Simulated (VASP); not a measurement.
# MgSi63C63 (a cell with a defect) in VASP: single point with PBE

Aim: the single point of MgSi63C63 (a cell with a defect) with PBE.

Program: VASP 6.6.1. These are calculated values, not measurements. Logs are shortened: lines on timing, memory, paths and dates and some standing lists are left out, and cuts for length are marked.

### Step 1. The cell of the first run

The cell holds a defect, 127 atoms: a = 12.388 Å, b = 12.388 Å, c = 12.388 Å, α = 60.00°, β = 60.00°, γ = 60.00°.

### Step 2. Single point, PBE

Contents of INCAR:

```
SYSTEM = MgSi63C63
PREC = Accurate ; ENCUT = 520
EDIFF = 1E-6 ; ISMEAR = 0
SIGMA = 0.01 ; LREAL = Auto
LASPH = .TRUE. ; NELM = 120
ALGO = Normal ; ISIF = 2
LWAVE = .FALSE. ; LCHARG = .FALSE.
GGA = PE ; NBANDS = 322
NELECT = 508.0 ; GGA_COMPAT = .FALSE.
```

Contents of KPOINTS:

```
Automatic mesh
0
Gamma
  1 1 1
  0.25 0.25 0.25
```

Contents of POSCAR:

```
MgSi63C63
1.0
    0.0000000000      8.7594100000      8.7594100000
    8.7594100000      0.0000000000      8.7594100000
    8.7594100000      8.7594100000      0.0000000000
Si C Mg
63 63 1
Direct
    0.1867348832      0.1884621529      0.1870978206
    0.1877731080      0.1864916031      0.4370045212
    0.1871747064      0.1874607075      0.6873546734
    0.1872569718      0.1876948284      0.9383270795
    0.1867275912      0.4368622395      0.1881077005
    0.1829397379      0.4321155160      0.4380365225
[... 119 lines left out ...]
    0.7500937628      0.7500860332      0.7500268382
    0.4251732033      0.4419594186      0.4414890310
```

Potentials or basis: VASP PAW PBE potentials, release 64 (Si, C, Mg).

Run with:

```
cat potpaw_PBE.64/Si/POTCAR potpaw_PBE.64/C/POTCAR potpaw_PBE.64/Mg/POTCAR > POTCAR
mpirun -np 1 vasp_std > vasp.out
```

OUTCAR:

```text
SYSTEM = MgSi63C63
   PREC = Accurate
   ENCUT = 520
   EDIFF = 1E-6
   ISMEAR = 0
   LREAL = Auto
   LASPH = .TRUE.
   NELM = 120
   ISIF = 2
   GGA = PE
   NELECT = 508.0

 ion  position               nearest neighbor table
   1  0.187  0.188  0.187-  69 1.89  84 1.89  85 1.90  81 1.90   8 3.07   4 3.08   5 3.08  52 3.09
                             2 3.09  13 3.09  48 3.10  14 3.10  20 3.11  49 3.11  17 3.11  28 3.12
   2  0.188  0.186  0.437-  82 1.89  85 1.89  70 1.90  86 1.90   6 3.02  14 3.08  29 3.09   1 3.09
                            17 3.09   5 3.09  15 3.10   3 3.10  49 3.11  50 3.11  53 3.11  18 3.12
   3  0.187  0.187  0.687-  71 1.89  86 1.90  87 1.90  83 1.90   6 3.06  54 3.09  50 3.10  15 3.10
                            51 3.10   7 3.10   2 3.10  16 3.11  18 3.11  30 3.11   4 3.11  19 3.11
   4  0.187  0.188  0.938-  84 1.89  68 1.89  80 1.90  87 1.92   7 3.08   1 3.08   8 3.09  20 3.09
                            13 3.09  55 3.10  31 3.10  48 3.10  16 3.11  51 3.11   3 3.11  19 3.13
   5  0.187  0.437  0.188-  73 1.89  85 1.89  88 1.90  89 1.92   6 3.04   1 3.08   8 3.08  53 3.09
                             2 3.09  52 3.09  56 3.10  12 3.10  17 3.10   9 3.11  23 3.11  21 3.14
   6  0.183  0.432  0.438-  74 1.86  86 1.87  89 1.89   2 3.02  53 3.03   5 3.04   3 3.06  54 3.07
                           127 3.09  57 3.12  18 3.13   9 3.14
   7  0.185  0.437  0.691-  75 1.87  87 1.89  90 1.89 127 3.03  55 3.06   4 3.08   8 3.08  54 3.09
                            58 3.09  11 3.10   3 3.10  19 3.14  22 3.14
   8  0.187  0.437  0.939-  84 1.89  72 1.89  88 1.90  90 1.92   1 3.07   5 3.08   7 3.08   4 3.09
                            20 3.09  52 3.09  55 3.10  23 3.10  12 3.10  59 3.11  11 3.11  22 3.13
   9  0.187  0.688  0.188-  77 1.89  91 1.89  92 1.90  89 1.90  16 3.09  60 3.09  12 3.09  56 3.10
                            57 3.10  13 3.10  27 3.10   5 3.11  24 3.12  21 3.12  10 3.13   6 3.14
  10  0.183  0.696  0.438-  78 1.87  93 1.87  92 1.89  14 3.03  61 3.04  13 3.05 127 3.07  11 3.07
                            58 3.08  57 3.12  25 3.13   9 3.13
  11  0.187  0.688  0.688-  79 1.89  94 1.90  93 1.90  90 1.90  10 3.07  15 3.08  62 3.09  14 3.10
                            58 3.10  59 3.10  12 3.10  26 3.10   7 3.10  25 3.11  22 3.11   8 3.11
  12  0.188  0.687  0.938-  88 1.89  91 1.90  94 1.90  76 1.90  23 3.09  27 3.09   9 3.09  16 3.09
                             5 3.10  26 3.10  15 3.10   8 3.10  11 3.10  56 3.10  59 3.11  63 3.11
  13  0.187  0.938  0.188-  65 1.89  81 1.90  80 1.90  92 1.92  10 3.05  61 3.09   4 3.09   1 3.09
                            60 3.09  14 3.10  48 3.10  16 3.10   9 3.10  28 3.11  31 3.11  24 3.13
  14  0.187  0.938  0.438-  82 1.89  81 1.90  66 1.90  93 1.90  10 3.03   2 3.08  15 3.09  29 3.09
                            13 3.10  11 3.10  62 3.10   1 3.10  28 3.10  61 3.10  49 3.11  25 3.12
  15  0.187  0.937  0.688-  82 1.89  67 1.89  94 1.90  83 1.91  11 3.08  62 3.09  14 3.09  50 3.09
                            63 3.10   2 3.10   3 3.10  12 3.10  29 3.10  16 3.10  26 3.11  30 3.12
  16  0.187  0.937  0.938-  91 1.89  80 1.90  64 1.90  83 1.90   9 3.09  12 3.09  60 3.09  27 3.10
                            13 3.10  31 3.10  63 3.10  15 3.10  51 3.11   3 3.11   4 3.11  30 3.11
  17  0.438  0.187  0.188- 100 1.89  96 1.89  99 1.90  85 1.90  32 3.09  44 3.09  29 3.09   2 3.09
                            18 3.09  35 3.10  28 3.10   5 3.10  21 3.11  23 3.11   1 3.11  20 3.11
  18  0.440  0.185  0.438- 101 1.83  97 1.89 100 1.90  86 1.90  33 3.06  45 3.07  29 3.08  19 3.08
                            30 3.08  32 3.08  17 3.09   3 3.11   2 3.12 127 3.12   6 3.13  21 3.13
  19  0.440  0.185  0.686- 101 1.83  98 1.89 102 1.90  87 1.92  33 3.05  46 3.06  34 3.08  30 3.08
                            18 3.08  31 3.09  20 3.10 127 3.11   3 3.11   4 3.13  22 3.14   7 3.14
  20  0.438  0.188  0.937- 102 1.89  95 1.89  84 1.90  99 1.90  34 3.09   4 3.09   8 3.09  31 3.09
                            47 3.10  19 3.10  23 3.10  35 3.10   1 3.11  22 3.11  28 3.11  17 3.11
  21  0.441  0.438  0.186- 104 1.83 103 1.89 100 1.90  89 1.92  36 3.04  39 3.06  32 3.07  24 3.07
                            27 3.08  23 3.10 127 3.10  17 3.11   9 3.12  18 3.13   5 3.14
  22  0.440  0.439  0.686- 105 1.83 106 1.89 102 1.90  90 1.92  37 3.04  38 3.06  25 3.07  26 3.07
                            34 3.08  23 3.09 127 3.10  20 3.11  11 3.11   8 3.13  19 3.14   7 3.14
  23  0.438  0.438  0.937- 106 1.87 103 1.88  88 1.90  99 1.90  26 3.08  27 3.09  38 3.09  12 3.09
                            22 3.09  39 3.09   8 3.10  21 3.10  35 3.10  20 3.10  17 3.11   5 3.11
  24  0.440  0.686  0.186- 104 1.82 107 1.89 108 1.90  92 1.92  36 3.05  43 3.07  21 3.07  40 3.07
                            27 3.09 127 3.10  31 3.10  28 3.11   9 3.12  25 3.13  13 3.13
  25  0.440  0.687  0.438- 105 1.82 109 1.90 108 1.90  93 1.91  37 3.05  41 3.07  22 3.07  40 3.08
                            26 3.08  29 3.09  28 3.10 127 3.11  11 3.11  14 3.12  24 3.13  10 3.13
[... 137 lines left out ...]
 125  0.750  0.750  0.500-  57 1.88  42 1.89  45 1.89  41 1.90
 126  0.750  0.750  0.750-  58 1.89  46 1.90  43 1.90  42 1.90
 127  0.425  0.442  0.441- 104 2.09 105 2.10 101 2.10   7 3.03  10 3.07   6 3.09  24 3.10  21 3.10
                            22 3.10  25 3.11  19 3.11  18 3.12  37 3.18  33 3.18  36 3.18

  LATTYP: Found a face centered cubic cell.
 ALAT       =    17.5188200000

  Lattice vectors:

 A1 = (   0.0000000000,   8.7594100000,   8.7594100000)
 A2 = (   8.7594100000,   0.0000000000,   8.7594100000)
 A3 = (   8.7594100000,   8.7594100000,   0.0000000000)

Analysis of symmetry for initial positions (statically):
=====================================================================
 Subroutine PRICEL returns:
 Original cell was already a primitive cell.

 Routine SETGRP: Setting up the symmetry group for a
 face centered cubic supercell.

 Subroutine GETGRP returns: Found  1 space group operations
 (whereof  1 operations were pure point group operations)
 out of a pool of 48 trial point group operations.

The static configuration has the point symmetry C_1 .

Analysis of symmetry for dynamics (positions and initial velocities):
=====================================================================
 Subroutine PRICEL returns:
 Original cell was already a primitive cell.

 Routine SETGRP: Setting up the symmetry group for a
 face centered cubic supercell.

 Subroutine GETGRP returns: Found  1 space group operations
 (whereof  1 operations were pure point group operations)
 out of a pool of 48 trial point group operations.

The dynamic configuration has the point symmetry C_1 .

 Subroutine INISYM returns: Found  1 space group operations
 (whereof  1 operations are pure point group operations),
 and found     1 'primitive' translations

----------------------------------------------------------------------------------------

                                     Primitive cell

  volume of cell :    1344.1711

  direct lattice vectors                    reciprocal lattice vectors
     0.000000000  8.759410000  8.759410000    -0.057081470  0.057081470  0.057081470
     8.759410000  0.000000000  8.759410000     0.057081470 -0.057081470  0.057081470
     8.759410000  8.759410000  0.000000000     0.057081470  0.057081470 -0.057081470

  length of vectors
    12.387676420 12.387676420 12.387676420     0.098868006  0.098868006  0.098868006

  position of ions in fractional coordinates (direct lattice)
     0.186734883  0.188462153  0.187097821
     0.187773108  0.186491603  0.437004521
     0.187174706  0.187460708  0.687354673
     0.187256972  0.187694828  0.938327079
     0.186727591  0.436862240  0.188107700
     0.182939738  0.432115516  0.438036522
[... 119 lines left out ...]
     0.750093763  0.750086033  0.750026838
     0.425173203  0.441959419  0.441489031

  ion indices of the primitive-cell ions
   primitive index   ion index
                 1           1
                 2           2
                 3           3
                 4           4
                 5           5
                 6           6
[... 23 lines left out ...]
                30          30
                31          31
   k-points           NKPTS =      4   k-points in BZ     NKDIM =      4   number of bands    NBANDS=    322
   number of dos      NEDOS =    301   number of ions     NIONS =    127
   total plane-waves  NPLWV = 884736
   dimension x,y,z NGX =    96 NGY =   96 NGZ =   96
   dimension x,y,z NGXF=   192 NGYF=  192 NGZF=  192
   ions per type =              63  63   1
   NGX,Y,Z   is equivalent  to a cutoff of  12.88, 12.88, 12.88 a.u.
   NGXF,Y,Z  is equivalent  to a cutoff of  25.77, 25.77, 25.77 a.u.
 SYSTEM =  MgSi63C63
   PREC   = accura    normal or accurate (medium, high low for compatibility)
   ISTART =      0    job   : 0-new  1-cont  2-samecut
   ICHARG =      2    charge: 1-file 2-atom 10-const
   ISPIN  =      1    spin polarized calculation?
   LNONCOLLINEAR =      F non collinear calculations
   LSORBIT =      F    spin-orbit coupling
   LASPH  =      T    aspherical Exc in radial PAW
   ENCUT  =  520.0 eV  38.22 Ry    6.18 a.u.  23.03 23.03 23.03*2*pi/ulx,y,z
   NELM   =    120;   NELMIN=  2; NELMDL= -5     # of ELM steps
   EDIFF  = 0.1E-05   stopping-criterion for ELM
   LREAL  =      T    real-space projection
   EDIFFG = 0.1E-04   stopping-criterion for IOM
   NSW    =      0    number of steps for IOM
[... 5 lines left out ...]
   TEBEG  =    0.0;   TEEND  =   0.0 temperature during run
   PSTRESS=    0.0 pullay stress
   NELECT =     508.0000    total number of electrons
   NUPDOWN=      -1.0000    fix difference up-down
   EMIN   =  10.00;   EMAX   =-10.00  energy-range for DOS
   EFERMI =   0.00;   METHOD = LEGACY
   ISMEAR =     0;   SIGMA  =   0.01  broadening in eV -4-tet -1-fermi 0-gaus
   EFERMI_NEDOS =   21; number of points for ismear=-14 and -15
   IALGO  =     38    algorithm
   IMIX   =      4    mixing-type and parameters
     AMIX     =   0.40;   BMIX     =  1.00
     AMIX_MAG =   1.60;   BMIX_MAG =  1.00
  volume/ion in A,a.u.               =      10.58        71.42
  Fermi-wavevector in a.u.,A,eV,Ry     =   1.183617  2.236712 19.061073  1.400949
  Thomas-Fermi vector in A             =   2.319848
   LORBIT       =      0    0 simple, 1 ext, 2 COOP (PROOUT), +10 PAW based schemes
   GGA     = PE    functional components
   LHFCALC =     F    Hartree Fock is set to
   AEXX    =    0.0000 exact exchange contribution
   IVDW    =     0    specifies the selected vdW correction
   LEPSILON=     F    determine dielectric tensor
   LRPA    =     F    only Hartree local field effects (RPA)
 non-spin polarized calculation
 Gauss-broadening in eV      SIGMA  =   0.01
  energy-cutoff  :      520.00
  volume of cell :     1344.17
 maximum number of plane-waves:     36152
 NGX is ok and might be reduce to    96
   NGX = 47   NGY = 47   NGZ = 47

 number of electron     508.0000056 magnetization

 Free energy of the ion-electron system (eV)
  ---------------------------------------------------
  ext. energy  EPLUGINS =         0.00000000
  ---------------------------------------------------
  free energy    TOTEN  =      -923.89920845 eV

  energy without entropy =     -923.89910727  energy(sigma->0) =     -923.89915786

 E-fermi :   9.4881     XC(G=0): -11.2722

 val. band max:        9.4697391806   @ k =   0.2500   0.0000   0.0000
 cond. band min:       9.5064531097   @ k =   0.2500   0.2500   0.2500
 fundamental gap:      0.0367139290
 Fermi energy:         9.4880677438

 k-point     1 :       0.2500    0.2500    0.2500
  band No.  band energies     occupation
      1      -7.3719      2.00000
      2      -6.7845      2.00000
      3      -6.4292      2.00000
      4      -6.3992      2.00000
      5      -6.3731      2.00000
      6      -6.1985      2.00000
[... 1065 lines left out ...]
    265      11.4684      0.00000
    266      11.4850      0.00000
 [bands above 266 left out]

------------------------ aborting loop because EDIFF is reached ----------------------------------------

  FORCE on cell =-STRESS in cart. coord.  units (eV):
  Direction    XX          YY          ZZ          XY          YZ          ZX
  --------------------------------------------------------------------------------------
  -------------------------------------------------------------------------------------
  Total       26.1372620     30.2034215     25.7598159      0.2104738     -0.9944706      2.4524317
  in kB       31.1541649     36.0008012     30.7042701      0.2508731     -1.1853537      2.9231624
  external PRESSURE =      32.6197454 kB  Pullay stress =       0.0000000 kB

 VOLUME and BASIS-vectors are now :
 -----------------------------------------------------------------------------
  energy-cutoff  :      520.00
  volume of cell :     1344.17
      direct lattice vectors                 reciprocal lattice vectors
     0.000000000  8.759410000  8.759410000    -0.057081470  0.057081470  0.057081470
     8.759410000  0.000000000  8.759410000     0.057081470 -0.057081470  0.057081470
     8.759410000  8.759410000  0.000000000     0.057081470  0.057081470 -0.057081470

 POSITION                                       TOTAL-FORCE (eV/Angst)
 -----------------------------------------------------------------------------------
      3.28968      3.27455      3.28650         0.004254      0.000415      0.002324
      5.46146      5.47268      3.27834         0.023914     -0.034029      0.005860
      7.66287      7.66036      3.28159         0.016621      0.039905     -0.008050
      9.86329      9.85945      3.28436        -0.047878      0.065782      0.024366
      5.47437      3.28334      5.46228        -0.017155     -0.030872     -0.043675
      7.62202      5.43939      5.38752        -0.006077     -0.000569      0.045755
[... 119 lines left out ...]
     13.14010     13.14017     13.14069        -0.028692      0.000423     -0.023820
      7.73849      7.59145      7.59557        -0.016800     -0.008575      0.003499
 -----------------------------------------------------------------------------------
    total drift:                                0.107519      0.174552      0.040942

  FREE ENERGIE OF THE ION-ELECTRON SYSTEM (eV)
  ---------------------------------------------------
  free  energy   TOTEN  =      -923.8992084450 eV

  energy  without entropy=     -923.8991072700  energy(sigma->0) =     -923.89915786
```

Wall time 1.7 h (1 thread of Intel Xeon Platinum 8375C at 2.90GHz (Ice Lake), shared host); peak memory 2.3 GiB.

Results:

| Property | Result |
| --- | --- |
| Free energy | -923.8992 eV |
| Largest force | 0.119 eV/Å |

Forces on the atoms (eV/Å):
```
Si   0.004  0.000  0.002
Si   0.024 -0.034  0.006
Si   0.017  0.040 -0.008
Si  -0.048  0.066  0.024
Si  -0.017 -0.031 -0.044
Si  -0.006 -0.001  0.046
Si   0.016  0.045 -0.099
Si   0.049  0.037 -0.084
Si   0.051  0.013  0.057
Si  -0.052 -0.034  0.077
Si   0.057 -0.010  0.025
Si   0.044  0.018  0.057
Si  -0.048 -0.049 -0.003
Si   0.035 -0.053 -0.015
Si   0.047  0.009  0.018
Si   0.066  0.071  0.015
Si   0.024  0.041  0.023
Si   0.026  0.064  0.091
Si  -0.007  0.015 -0.001
Si  -0.002 -0.009  0.000
Si   0.033  0.056  0.055
Si  -0.006  0.077  0.020
Si  -0.003  0.039  0.022
Si   0.020  0.048 -0.046
Si   0.006 -0.043  0.062
Si   0.057  0.044  0.028
Si   0.039 -0.004  0.035
Si   0.006  0.025  0.037
Si  -0.013  0.017  0.025
Si   0.040  0.048  0.043
Si   0.025 -0.023  0.015
Si   0.013  0.026  0.022
Si  -0.004  0.027 -0.024
Si   0.007  0.009  0.013
Si   0.021  0.043  0.030
Si  -0.014 -0.052  0.022
Si  -0.040  0.021 -0.003
Si   0.030  0.026  0.019
Si   0.041  0.058  0.029
Si   0.017 -0.001  0.016
Si   0.026  0.018  0.045
Si   0.027  0.018  0.024
Si   0.008  0.031  0.023
Si   0.016 -0.010  0.039
Si   0.048  0.050  0.038
Si   0.002 -0.033  0.029
Si   0.038  0.035  0.003
Si   0.029  0.037 -0.008
Si  -0.007 -0.022  0.017
Si   0.040  0.040  0.015
Si   0.021 -0.003  0.017
Si  -0.005  0.034  0.017
Si  -0.023  0.022 -0.014
Si   0.033  0.037 -0.003
Si   0.026 -0.015 -0.003
Si   0.050  0.031  0.026
Si   0.049 -0.016  0.082
Si   0.044  0.025 -0.006
Si   0.006 -0.026  0.021
Si   0.018  0.043  0.049
Si   0.001  0.004 -0.013
Si   0.007  0.029  0.029
Si   0.027  0.015  0.020
C   -0.035 -0.007 -0.026
C   -0.008 -0.019 -0.013
C   -0.026  0.009 -0.017
C   -0.024 -0.025 -0.019
C   -0.016 -0.033  0.008
C   -0.002 -0.015 -0.023
C   -0.013 -0.025 -0.004
C   -0.026 -0.025 -0.021
C   -0.036  0.006 -0.009
C   -0.001 -0.027 -0.016
C   -0.010  0.055 -0.041
C   -0.036 -0.020  0.027
C   -0.024 -0.023 -0.013
C   -0.020 -0.014 -0.051
C   -0.003 -0.026 -0.008
C   -0.026 -0.009 -0.022
C    0.028 -0.016 -0.023
C   -0.006 -0.017  0.004
C   -0.027  0.041 -0.005
C   -0.028 -0.039 -0.007
C   -0.008 -0.031  0.002
C   -0.024  0.018 -0.023
C    0.030 -0.010 -0.043
C    0.003 -0.014  0.018
C   -0.039 -0.018  0.008
C   -0.003 -0.016  0.042
C   -0.045 -0.078  0.078
C   -0.042 -0.019 -0.038
C   -0.010  0.005 -0.029
C    0.017  0.032 -0.035
C   -0.037  0.011 -0.034
C   -0.015 -0.001 -0.020
C   -0.009 -0.024 -0.033
C   -0.030 -0.028 -0.030
C   -0.027 -0.016 -0.037
C   -0.015 -0.038 -0.013
C   -0.016 -0.040 -0.051
C   -0.023 -0.013 -0.010
C   -0.001 -0.041 -0.015
C   -0.027 -0.007 -0.034
C   -0.003 -0.043 -0.012
C   -0.029  0.008 -0.055
C   -0.010 -0.016 -0.040
C   -0.023 -0.031  0.009
C   -0.007 -0.005 -0.033
C   -0.001 -0.043 -0.006
C   -0.025 -0.019 -0.040
C   -0.010 -0.020 -0.037
C   -0.016 -0.032 -0.021
C   -0.028  0.000 -0.011
C   -0.009 -0.032 -0.003
C   -0.028 -0.033 -0.022
C   -0.023 -0.010 -0.019
C    0.015 -0.040 -0.014
C   -0.025 -0.011 -0.020
C   -0.032  0.013 -0.042
C    0.005 -0.023 -0.017
C    0.019 -0.023  0.007
C   -0.027 -0.031 -0.001
C   -0.014 -0.017 -0.018
C   -0.027  0.007 -0.028
C   -0.032 -0.016 -0.035
C   -0.029  0.000 -0.024
Mg  -0.017 -0.009  0.003
```

Levels at points of the mesh, in eV from the Fermi level:
| k point | band 250 | band 251 | band 252 | band 253 | band 254 | band 255 | band 256 | band 257 | band 258 | band 259 |
| --- | --- | --- | --- | --- | --- | --- | --- | --- | --- | --- |
| (0.25, 0.25, 0.25) | -1.81 | -1.75 | -1.47 | -1.30 | -0.04 | 0.02 | 0.05 | 0.27 | 0.48 | 1.29 |

Caveat: the cell carries a net charge on a neutralising background, which shifts energy and pressure; the cell is charged against a uniform background, so pressure and absolute levels hang on convention.
